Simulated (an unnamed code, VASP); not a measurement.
# Al2CoO4 in two plane-wave programs, part 3 of 3

One calculation is typed for both programs; each brings its own data sets. How far apart do they land? Of the first pair: The two relaxations start from unlike cells of this crystal (the structure described is the unnamed code's start), so only their ends are compared.

VASP 6.6.1 and the unnamed code.

So far: The structure; the unnamed code: relaxation of cell and atoms, BLYP; VASP: relaxation of cell and atoms, BLYP; Differences; the unnamed code: relaxation of cell and atoms, PBEsol, DFT+U, pair 2.

In doubt: warnings of the run leave room for a lower electronic state (step 5), so energies may not be the lowest and differences between runs may mislead.

## 6. VASP: relaxation of cell and atoms, PBEsol, DFT+U, pair 2

Level of this step: PBEsol, DFT+U (Co d 3.32 eV), spin-polarised from a ferromagnetic start; plane waves and PAW (Al, Co, O) (VASP).

The same cell, functional, mesh and smearing now go to VASP, with its own data sets.

INCAR reads:

```
SYSTEM = Al2CoO4
PREC = Accurate
ENCUT = 600
EDIFF = 1E-07
NELM = 200
ISMEAR = 0
SIGMA = 0.02
LREAL = .FALSE.
ALGO = Normal
GGA = PS
NBANDS = 64
ISPIN = 2
MAGMOM = 0 0 0 0 2.44 2.44 0.05 0.05 0.05 0.05 0.05 0.05 0.05 0.05
LDAU = .TRUE.
LDAUTYPE = 2
LDAUL = -1 2 -1
LDAUU = 0 3.32 0
LDAUJ = 0 0 0
LDAUPRINT = 1
LASPH = .TRUE.
LMAXMIX = 4
LORBIT = 11
LWAVE = .FALSE.
LCHARG = .FALSE.
ISIF = 3
IBRION = 2
NSW = 80
EDIFFG = -0.005
GGA_COMPAT = .FALSE.
NELMIN = 4
KPAR = 4
```

POSCAR reads:

```
Al2CoO4
1.0
    0.0000000000      4.0402040000      4.0402040000
    4.0402040000      0.0000000000      4.0402040000
    4.0402040000      4.0402040000      0.0000000000
Al Co O
4 2 8
Direct
    0.6250000000      0.1250000000      0.6250000000
    0.1250000000      0.6250000000      0.6250000000
    0.6250000000      0.6250000000      0.1250000000
    0.6250000000      0.6250000000      0.6250000000
    0.0000000000      0.0000000000      0.0000000000
    0.2500000000      0.2500000000      0.2500000000
    0.3894718559      0.8315844323      0.3894718559
    0.8605281441      0.8605281441      0.8605281441
    0.3894718559      0.3894718559      0.8315844323
    0.8315844323      0.3894718559      0.3894718559
    0.4184155677      0.8605281441      0.8605281441
    0.8605281441      0.8605281441      0.4184155677
    0.3894718559      0.3894718559      0.3894718559
    0.8605281441      0.4184155677      0.8605281441
```

KPOINTS reads:

```
Automatic mesh
0
Gamma
4 4 4
0 0 0
```

The projector-augmented-wave data sets are Al, Co and O (PBE family, release 64).

The run is started by

```console
> mpirun -np 4 vasp_std
```

Numbers of over 12 decimals in the logs are rounded to 6 here.

Log:

```text
[banner, memory and clock lines left out]
running    4 mpi-ranks, on    1 nodes
[...]
[... a notice as in an earlier step ...]

 LDA part: xc-table for (Slater+PW92), standard interpolation
 POSCAR, INCAR and KPOINTS ok, starting setup
[...]
entering main loop
       N       E                     dE             d eps       ncg     rms          rms(c)
DAV:   1     0.807183247927E+03    0.80718E+03   -0.37210E+04  2048   0.141E+03
DAV:   2    -0.771806068920E+01   -0.81490E+03   -0.72918E+03  2096   0.375E+02
DAV:   3    -0.112716703419E+03   -0.10500E+03   -0.10155E+03  2320   0.146E+02
DAV:   4    -0.116395697915E+03   -0.36790E+01   -0.36273E+01  2600   0.286E+01
[...]
DAV:  16    -0.105205358741E+03   -0.20037E-05   -0.52178E-06  2872   0.227E-02    0.501E-03
DAV:  17    -0.105205358772E+03   -0.30454E-07   -0.22246E-06  2496   0.729E-03    0.226E-03
DAV:  18    -0.105205358860E+03   -0.88803E-07   -0.33403E-07  2016   0.776E-03
   1 F= -.10520536E+03 E0= -.10520536E+03  d E =-.105205E+03  mag=     6.0000
[... from here on, the cycles between the ionic steps are left out ...]
   2 F= -.10520657E+03 E0= -.10520657E+03  d E =-.120728E-02  mag=     6.0000
   3 F= -.10521662E+03 E0= -.10521662E+03  d E =-.112641E-01  mag=     6.0000
   4 F= -.10521662E+03 E0= -.10521662E+03  d E =-.112609E-01  mag=     6.0000
   5 F= -.10521670E+03 E0= -.10521670E+03  d E =-.753241E-04  mag=     6.0000
 trial-energy change:   -0.000075  1 .order   -0.000073   -0.000191    0.000045
 step:   0.7368(harm=  0.7283)  dis= 0.00031  next Energy=  -105.216699 (dE=-0.794E-04)
 reached required accuracy - stopping structural energy minimisation
```

Parts of OUTCAR (step 6):

```text
  Total        0.0490529      0.0490529      0.0490529     -0.0000000     -0.0000000      0.0000000
  in kB        0.5926304      0.5926304      0.5926304     -0.0000000     -0.0000000      0.0000000
  external PRESSURE =       0.5926304 kB  Pullay stress =       0.0000000 kB

 POSITION                                       TOTAL-FORCE (eV/Angst)
 -----------------------------------------------------------------------------------
      3.03563      5.05938      3.03563         0.000000      0.000000      0.000000
      5.05938      3.03563      3.03563         0.000000     -0.000000      0.000000
      3.03563      3.03563      5.05938         0.000000     -0.000000      0.000000
      5.05938      5.05938      5.05938         0.000000      0.000000      0.000000
      8.09501      8.09501      8.09501         0.000000      0.000000      0.000000
      2.02375      2.02375      2.02375         0.000000      0.000000      0.000000
      4.94642      3.14859      4.94642         0.000423     -0.000423      0.000423
      6.97017      6.97017      6.97017         0.000423      0.000423      0.000423
      4.94642      4.94642      3.14859         0.000423      0.000423     -0.000423
      3.14859      4.94642      4.94642        -0.000423      0.000423      0.000423
      6.97017      5.17234      5.17234         0.000423     -0.000423     -0.000423
      5.17234      5.17234      6.97017        -0.000423     -0.000423      0.000423
      3.14859      3.14859      3.14859        -0.000423     -0.000423     -0.000423
      5.17234      6.97017      5.17234        -0.000423      0.000423     -0.000423
 -----------------------------------------------------------------------------------
    total drift:                               -0.000000     -0.000000      0.000000

  FREE ENERGIE OF THE ION-ELECTRON SYSTEM (eV)
  ---------------------------------------------------
  free  energy   TOTEN  =      -105.2166950478 eV

  energy  without entropy=     -105.2166950478  energy(sigma->0) =     -105.21669505

 magnetization (x)
# of ion       s       p       d       tot
------------------------------------------
    1        0.001   0.002   0.000   0.004
    2        0.001   0.002   0.000   0.004
    3        0.001   0.002   0.000   0.004
    4        0.001   0.002   0.000   0.004
    5        0.015   0.052   2.620   2.688
    6        0.015   0.052   2.620   2.688
    7        0.003   0.042   0.000   0.045
    8        0.003   0.042   0.000   0.045
    9        0.003   0.042   0.000   0.045
   10        0.003   0.042   0.000   0.045
   11        0.003   0.042   0.000   0.045
   12        0.003   0.042   0.000   0.045
   13        0.003   0.042   0.000   0.045
   14        0.003   0.042   0.000   0.045
--------------------------------------------------
tot          0.063   0.448   5.241   5.752

[... 1 part as in an earlier step ...]

[... 3 further parts left out ...]
[key lines of the parts left out:]
E-fermi :   6.2757
```

## 7. Differences

What differs besides the data sets and the points named for the pairs above, as far as they apply: U acts on the PAW sphere in VASP and on atomic orbitals in the unnamed code, so only states and trends compare; the data sets hold 94 valence electrons in the unnamed code (on its default PAW (the set named soft_2) files) and 78 in VASP. Total energies have different zeros and are not compared.

Both answers:

```tsv
quantity	unnamed code	VASP	difference
volume (Å³)	133.33	132.61	+0.54 %
edge a after relaxation, in the typed setting (Å)	5.734	5.724	+0.18 %
total moment (μB)	6.00	6.00	0.00
moment on Co6 (μB)	2.44	2.69	-0.25
moment on Co5 (μB)	2.44	2.69	-0.25
```

## 8. The unnamed code: relaxation of cell and atoms, PBEsol, DFT+U, pair 3

The relaxed volume is the usual yardstick between codes: in a stiff, nearly cubic crystal its relative difference is about their pressure difference at one cell divided by the bulk modulus.

The cell is taken from a series of runs on this material, whose earlier steps may have relaxed, scaled, displaced or heated it; both programs get it as it stands.

input.yaml reads:

```yaml
crystal:
  lattice:
    - [0.0, 4.0402036295, 4.0402036295]
    - [4.0402036295, 0.0, 4.0402036295]
    - [4.0402036295, 4.0402036295, 0.0]
  atoms:
    - { symbol: Al, position: [0.625, 0.125, 0.625] }
    - { symbol: Al, position: [0.125, 0.625, 0.625] }
    - { symbol: Al, position: [0.625, 0.625, 0.125] }
    - { symbol: Al, position: [0.625, 0.625, 0.625] }
    - { symbol: Co, position: [0.0, 0.0, 0.0], spin: 3.0 }
    - { symbol: Co, position: [0.25, 0.25, 0.25], spin: -3.0 }
    - { symbol: O, position: [0.38947184, 0.83158449, 0.38947184] }
    - { symbol: O, position: [0.86052816, 0.86052816, 0.86052816] }
    - { symbol: O, position: [0.38947184, 0.38947184, 0.83158449] }
    - { symbol: O, position: [0.83158449, 0.38947184, 0.38947184] }
    - { symbol: O, position: [0.41841551, 0.86052816, 0.86052816] }
    - { symbol: O, position: [0.86052816, 0.86052816, 0.41841551] }
    - { symbol: O, position: [0.38947184, 0.38947184, 0.38947184] }
    - { symbol: O, position: [0.86052816, 0.41841551, 0.86052816] }
kpoints:
  mp_grid: { grid: [4, 4, 4] }
hamiltonian:
  xc: pbesol
  hubbard: { sites: [{ species: Co, l: d, u_eff: 1.7 }] }
scf:
  occupations: { method: gaussian, width: 0.02 }
output:
  forces: true
  stress: true
  eigenvalues: true
  populations: true
magnetization:
  spin_polarized: true
relax:
  adjacent_minimum: "off"
  f_tol: 0.005
  max_steps: 60
  cell: { stress_tol: 0.03 }
```

The run is started by

```console
> dft run input.yaml --threads 4 --pin off --max-ram 16384MiB --backend cpu --events-out ev --progress --plain --runs-dir out
```

Log:

```text
[...]
Crystal: 14 atoms, lattice volume = 131.898 Å³
Basis set: ecut = 420 eV, 2637 PW (Γ), exchange–correlation on 80×80×80 points (8 copies of the dense FFT grid, shifted against one another)
Bands: 64, of which v1, the nominal top of the filled ones, is band 47 counted from 1 (46 counted from 0)
Symmetry: 24 space group operations
[...]
3     Al      1.8135    -0.0000
     4     Co     15.7630     2.5838
     5     Co     15.7630    -2.5838
     6      O      6.8207    -0.0876
     7      O      6.8207     0.0876
     8      O      6.8207    -0.0876
     9      O      6.8207    -0.0876
    10      O      6.8207     0.0876
    11      O      6.8207     0.0876
    12      O      6.8207    -0.0876
    13      O      6.8207     0.0876
  spilling = 0.006964 (of n_electrons = 94.000000)
[key lines of the parts left out:]
SCF converged after 4 iterations
Magnetization: 0.0000 μB (47.0000 up, 47.0000 down)
Free energy (F): -16783.234367 eV
Fermi energy:    10.501048 eV
P = ⅓ Tr σ = -0.0001 GPa (-0.001 kbar)
```

The job ended after 24 s (4 threads of Arm Neoverse V2, shared host; peak memory 0.59 GiB).

## 9. VASP: relaxation of cell and atoms, PBEsol, DFT+U, pair 3

The same cell, functional, mesh and smearing now go to VASP, with its own data sets.

Changes to INCAR since step 6:

```diff
@@ -10,5 +10,5 @@
 GGA = PS
-NBANDS = 64
+NBANDS = 60
 ISPIN = 2
-MAGMOM = 0 0 0 0 2.44 2.44 0.05 0.05 0.05 0.05 0.05 0.05 0.05 0.05
+MAGMOM = 0 0 0 0 2.38 -2.38 -0.06 0.06 -0.06 -0.06 0.06 0.06 -0.06 0.06
 LDAU = .TRUE.
@@ -16,3 +16,3 @@
 LDAUL = -1 2 -1
-LDAUU = 0 3.32 0
+LDAUU = 0 1.7 0
 LDAUJ = 0 0 0
```

POSCAR is that of step 6.

KPOINTS is that of step 6.

The run is started by

```console
> mpirun -np 4 vasp_std
```

Log:

```text
[... set-up lines as in an earlier step ...]
 entering main loop
       N       E                     dE             d eps       ncg     rms          rms(c)
DAV:   1     0.824979273539E+03    0.82498E+03   -0.37736E+04  1920   0.150E+03
DAV:   2    -0.503000547348E+01   -0.83001E+03   -0.74403E+03  2060   0.394E+02
DAV:   3    -0.114739396506E+03   -0.10971E+03   -0.10557E+03  2200   0.156E+02
DAV:   4    -0.118937185151E+03   -0.41978E+01   -0.41247E+01  2464   0.321E+01
[...]
DAV:  16    -0.106086618576E+03   -0.11945E-05   -0.59797E-06  2584   0.237E-02    0.550E-03
DAV:  17    -0.106086618512E+03    0.64387E-07   -0.12391E-06  2504   0.726E-03    0.231E-03
DAV:  18    -0.106086618527E+03   -0.15511E-07   -0.18951E-07  1504   0.647E-03
   1 F= -.10608662E+03 E0= -.10608662E+03  d E =-.106087E+03  mag=    -0.0000
[...]
2 F= -.10608940E+03 E0= -.10608940E+03  d E =-.278574E-02  mag=    -0.0000
[...]
3 F= -.10609681E+03 E0= -.10609681E+03  d E =-.101953E-01  mag=     0.0000
[...]
4 F= -.10609699E+03 E0= -.10609699E+03  d E =-.179307E-03  mag=     0.0000
[...]
5 F= -.10609701E+03 E0= -.10609701E+03  d E =-.201202E-03  mag=    -0.0000
[...]
reached required accuracy - stopping structural energy minimisation
```

Parts of OUTCAR (step 9):

```text
  Total        0.0096101      0.0096101      0.0096101     -0.0000000      0.0000000     -0.0000000
  in kB        0.1163909      0.1163909      0.1163909     -0.0000000      0.0000000     -0.0000000
  external PRESSURE =       0.1163909 kB  Pullay stress =       0.0000000 kB

 POSITION                                       TOTAL-FORCE (eV/Angst)
 -----------------------------------------------------------------------------------
      3.03313      5.05522      3.03313         0.000000      0.000000      0.000000
      5.05522      3.03313      3.03313         0.000000      0.000000      0.000000
      3.03313      3.03313      5.05522         0.000000      0.000000      0.000000
      5.05522      5.05522      5.05522         0.000000      0.000000      0.000000
      0.00000      0.00000      0.00000         0.000000      0.000000      0.000000
      2.02209      2.02209      2.02209         0.000000      0.000000      0.000000
      4.94285      3.14550      4.94285        -0.000052      0.000052     -0.000052
      6.96494      6.96494      6.96494        -0.000052     -0.000052     -0.000052
      4.94285      4.94285      3.14550        -0.000052     -0.000052      0.000052
      3.14550      4.94285      4.94285         0.000052     -0.000052     -0.000052
      6.96494      5.16759      5.16759        -0.000052      0.000052      0.000052
      5.16759      5.16759      6.96494         0.000052      0.000052     -0.000052
      3.14550      3.14550      3.14550         0.000052      0.000052      0.000052
      5.16759      6.96494      5.16759         0.000052     -0.000052      0.000052
 -----------------------------------------------------------------------------------
    total drift:                                0.000000      0.000000      0.000000

  FREE ENERGIE OF THE ION-ELECTRON SYSTEM (eV)
  ---------------------------------------------------
  free  energy   TOTEN  =      -106.0970149979 eV

  energy  without entropy=     -106.0970149979  energy(sigma->0) =     -106.09701500

 magnetization (x)
# of ion       s       p       d       tot
------------------------------------------
    1        0.000   0.000   0.000   0.000
    2        0.000   0.000   0.000   0.000
    3        0.000   0.000   0.000   0.000
    4        0.000   0.000   0.000   0.000
    5        0.014   0.056   2.531   2.601
    6       -0.014  -0.056  -2.531  -2.601
    7       -0.004  -0.050   0.000  -0.054
    8        0.004   0.050   0.000   0.054
    9       -0.004  -0.050   0.000  -0.054
   10       -0.004  -0.050   0.000  -0.054
   11        0.004   0.050   0.000   0.054
   12        0.004   0.050   0.000   0.054
   13       -0.004  -0.050   0.000  -0.054
   14        0.004   0.050   0.000   0.054
--------------------------------------------------
tot          0.000  -0.000   0.000   0.000

[... 2 parts as in an earlier step ...]

[... 2 further parts left out ...]
[key lines of the parts left out:]
E-fermi :   6.9940
```

## 10. Differences

What differs besides the data sets and the points named for the pairs above, as far as they apply: the data sets hold 94 valence electrons in the unnamed code (on its default PAW (the set named soft_2) files) and 78 in VASP. Total energies have different zeros and are not compared.

The two programs side by side:

```tsv
quantity	unnamed code	VASP	difference
volume (Å³)	132.69	132.29	+0.31 %
edge a after relaxation, in the typed setting (Å)	5.725	5.719	+0.10 %
moment on Co6 (μB)	-2.38	-2.60	+0.23
moment on Co5 (μB)	2.38	2.60	-0.23
moment on O8 (μB)	0.06	0.05	0.00
moment on O7 (μB)	-0.06	-0.05	0.00
moment on O12 (μB)	0.06	0.05	0.00
moment on O11 (μB)	0.06	0.05	0.00
moment on O10 (μB)	-0.06	-0.05	0.00
moment on O9 (μB)	-0.06	-0.05	0.00
```

## 11. Summary of results

```json
{"difference in volume (relaxation of cell and atoms, BLYP)": "-0.059 %", "difference in volume (relaxation of cell and atoms, PBEsol, DFT+U, pair 2)": "0.54 %", "difference in volume (relaxation of cell and atoms, PBEsol, DFT+U, pair 3)": "0.31 %"}
```

The difference in volume is 0.54 % (relaxation of cell and atoms, PBEsol, DFT+U, pair 2). The data sets hold unlike numbers of valence electrons (94 in the unnamed code and 78 in VASP), so part of the differences may come from the potentials. Pairs 2 and 3 hold one cell, so they aren't independent. 4 further pairs of this series are not shown here. How closely two codes agree says nothing of how well the functional describes the real material.

[Lines on the potential files, build, host, timing and source positions are cut from VASP's logs without a mark.]

[Logs are printed without paths, hosts, clocks, repeated set-up lines and the standing remarks that a program may print on its own settings, such as how far it seeks lower states.]

[Hosts, paths, dates, database ids (printed as entryN), source tags and the programs' standing remarks are cut or masked in the printed files.]

[VASP runs that did not converge can be left out without a line of their own.]
